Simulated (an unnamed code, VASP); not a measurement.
# Sn3Ge29 (Ge0.894Sn0.106, diamond-type): VASP beside the unnamed code, part 2 of 2

One calculation is typed for both programs; each brings its own data sets. How far apart do they land? The cell is invented: As first built, before any earlier steps moved the atoms or strained the cell (in the runner's words): 1x2x2 conventional cells of the Ge type (32 atoms: 29 Ge, 3 Sn); Ge/Sn share their sites, one random draw; start lattice by linear mixing of the end members' cells; atoms moved at random by 0.02 A. It may not be a known or stable phase. Of the first pair: The structure shown is the start of the unnamed-code relaxation below; VASP solves that cell, so the two are compared at the walk's first step.

VASP 6.6.1 and the unnamed code.

So far. Step 3 (VASP: single point, PBE, start cell, pair 1): The run ends at a pressure of 3.80 GPa, with forces up to 2.5 eV/Å.

### 6. VASP: single point, PBE, relaxed cell, pair 2

Level of this step: PBE; plane waves and PAW (Ge_d, Sn_d); invented cell (VASP).

The same cell, functional, mesh and smearing now go to VASP, with its own data sets.

File INCAR:

```
SYSTEM = Sn3Ge29
PREC = Accurate
ENCUT = 500
EDIFF = 1E-06
NELM = 120
ISMEAR = -1
SIGMA = 0.01
LREAL = Auto
ALGO = Normal
GGA = PE
NBANDS = 260
LORBIT = 11
LWAVE = .FALSE.
LCHARG = .FALSE.
ISIF = 2
ISYM = 0
LASPH = .TRUE.
GGA_COMPAT = .FALSE.
EFERMI = MIDGAP
KPAR = 4
```

File POSCAR:

```
Sn3Ge29
1.0
    5.8406370000     -0.0024400000     -0.0033650000
   -0.0048810000     11.6925140000     -0.0069580000
   -0.0067300000     -0.0069580000     11.6960860000
Ge Sn
29 3
Direct
    0.0015700000      0.9948100000      0.2486400000
    0.2388800000      0.3814800000      0.1142800000
    0.9991300000      0.2507400000      0.9954900000
    0.2405500000      0.1165900000      0.3792400000
    0.5002600000      0.9970000000      0.9979200000
    0.7636100000      0.1172300000      0.1168500000
    0.9886400000      0.0046200000      0.7567700000
    0.2523200000      0.3742400000      0.6291700000
    0.0150000000      0.2435700000      0.5095500000
    0.2527400000      0.1265800000      0.8753900000
    0.5150000000      0.0024500000      0.4952600000
    0.7489300000      0.3746700000      0.8735400000
    0.5009400000      0.2507800000      0.7504000000
    0.7494800000      0.1262300000      0.6276600000
    0.0121300000      0.5086100000      0.2415700000
    0.2533400000      0.8738800000      0.1243100000
    0.0035000000      0.7507700000      0.9992400000
    0.2514600000      0.6275000000      0.3719300000
    0.5021300000      0.5007800000      0.9969800000
    0.7490500000      0.8735200000      0.3705400000
    0.5006800000      0.7508900000      0.2481800000
    0.7494500000      0.6278200000      0.1221700000
    0.0003500000      0.4985200000      0.7500900000
    0.9857200000      0.7440200000      0.4930200000
    0.2520200000      0.6240600000      0.8748800000
    0.4853400000      0.5061500000      0.5069700000
    0.7513600000      0.8738600000      0.8774400000
    0.5136300000      0.7446500000      0.7562200000
    0.7489300000      0.6233600000      0.6267600000
    0.7642800000      0.3807600000      0.3807000000
    0.4884500000      0.2449300000      0.2423700000
    0.2501400000      0.8734900000      0.6254200000
```

File KPOINTS:

```
Points of the shifted mesh
12
Reciprocal
 0.0000000000  0.2500000000  0.2500000000 1
 0.0000000000  0.2500000000  0.7500000000 1
 0.0000000000  0.7500000000  0.2500000000 1
 0.0000000000  0.7500000000  0.7500000000 1
 0.3333333333  0.2500000000  0.2500000000 1
 0.3333333333  0.2500000000  0.7500000000 1
 0.3333333333  0.7500000000  0.2500000000 1
 0.3333333333  0.7500000000  0.7500000000 1
 0.6666666667  0.2500000000  0.2500000000 1
 0.6666666667  0.2500000000  0.7500000000 1
 0.6666666667  0.7500000000  0.2500000000 1
 0.6666666667  0.7500000000  0.7500000000 1
```

Potentials, in the order of the species: Ge_d and Sn_d (PBE family, release 64).

Run with:

```bash
mpirun -np 4 vasp_std
```

Log:

```text
[... set-up lines as in an earlier step ...]
 entering main loop
       N       E                     dE             d eps       ncg     rms          rms(c)
DAV:   1     0.763492644921E+04    0.76349E+04   -0.17479E+05  6908   0.443E+03
DAV:   2     0.176865401925E+04   -0.58663E+04   -0.56602E+04  6240   0.114E+03
DAV:   3     0.149522827393E+03   -0.16191E+04   -0.15538E+04  6264   0.320E+02
DAV:   4    -0.121297037048E+03   -0.27082E+03   -0.25368E+03  6948   0.127E+02
[...]
DAV:  14    -0.141833547692E+03   -0.19378E-04   -0.18737E-04  7648   0.116E-01    0.429E-03
DAV:  15    -0.141833551321E+03   -0.36285E-05   -0.35354E-05  5760   0.448E-02    0.391E-03
DAV:  16    -0.141833551864E+03   -0.54332E-06   -0.89137E-06  5280   0.581E-02
   1 F= -.14183355E+03 E0= -.14183355E+03  d E =-.363978E-05
```

OUTCAR, selected parts (step 6):

```text
  Total       -0.3725727     -0.3892567     -0.3747801      0.0713090      0.0813802      0.1796996
  in kB       -0.7473315     -0.7807974     -0.7517593      0.1430363      0.1632380      0.3604536
  external PRESSURE =      -0.7599628 kB  Pullay stress =       0.0000000 kB

 POSITION                                       TOTAL-FORCE (eV/Angst)
 -----------------------------------------------------------------------------------
      0.00264     11.63010      2.90119         0.001500     -0.000144      0.001894
      1.39258      4.45908      1.33317         0.002008     -0.004538     -0.001863
      5.82763      2.92242     11.63823         0.004026      0.001960      0.000663
      1.40184      1.36000      4.43400        -0.001994     -0.001397     -0.007176
      2.91025     11.64927     11.66314         0.006063      0.004739     -0.000450
      4.45861      1.36804      1.36330        -0.002356     -0.007435     -0.002225
      5.76917      0.04634      8.84789         0.009622      0.007547     -0.003960
      1.46765      4.37081      7.35537         0.001838      0.005055      0.001520
      0.08299      2.84436      5.95800        -0.005735      0.000826      0.000093
      1.46965      1.47333     10.23691        -0.009021     -0.001721      0.001751
      3.00458      0.02394      5.79085        -0.000259      0.002047      0.001631
      4.36652      4.37293     10.21187         0.002482     -0.004142     -0.005412
      2.91953      2.92581      8.77331         0.001757      0.000411     -0.001826
      4.37260      1.46975      7.33777         0.001692      0.005206      0.000966
[...]
-----------------------------------------------------------------------------------
    total drift:                               -0.009383     -0.007565      0.001130

  FREE ENERGIE OF THE ION-ELECTRON SYSTEM (eV)
  ---------------------------------------------------
  free  energy   TOTEN  =      -141.8335518643 eV

  energy  without entropy=     -141.8335482245  energy(sigma->0) =     -141.83355004

[... 1 part as in an earlier step ...]

[... 2 further parts left out ...]
[key lines of the parts left out:]
E-fermi :   4.6463
```

The run ends at a pressure of -0.08 GPa, with forces up to 0.013 eV/Å.

### 7. Side by side

What differs besides the data sets and the points named for the pairs above, as far as they apply: the cutoff is 420 eV in the unnamed code and 500 eV in VASP (PREC = Accurate, projectors in real space); the unnamed code's pressure holds a Pulay correction, VASP's none. Total energies have different zeros and are not compared.

Both answers:

```
              quantity  unnamed  VASP  difference
        pressure (GPa)    0.01  -0.08       +0.08
gap on the k mesh (eV)   0.209  0.211      -0.002
```

The largest component of a force difference here is 5 meV/Å. A gap on the mesh is an upper bound, since the band edges may lie between its points.

### 8. What came out

* r.m.s. force difference (single point, PBE, start cell, pair 1): 0.29 % of the r.m.s. force
* difference in gap on the k mesh (single point, PBE, relaxed cell, pair 2): -0.0018 eV

What this shows: The r.m.s. force difference is 0.29 % of the r.m.s. force (single point, PBE, start cell, pair 1), within the 3 % picked in this series as the mark of a large difference. How closely two codes agree says nothing of how well the functional describes the real material.

[Lines on the potential files, build, host, timing and source positions are cut from VASP's logs without a mark.]

[Logs are printed without paths, hosts, clocks, repeated set-up lines and the standing remarks that a program may print on its own settings, such as how far it seeks lower states.]

[Hosts, paths, dates, database ids (printed as entryN), source tags and the programs' standing remarks are cut or masked in the printed files.]

[VASP runs that did not converge can be left out without a line of their own.]
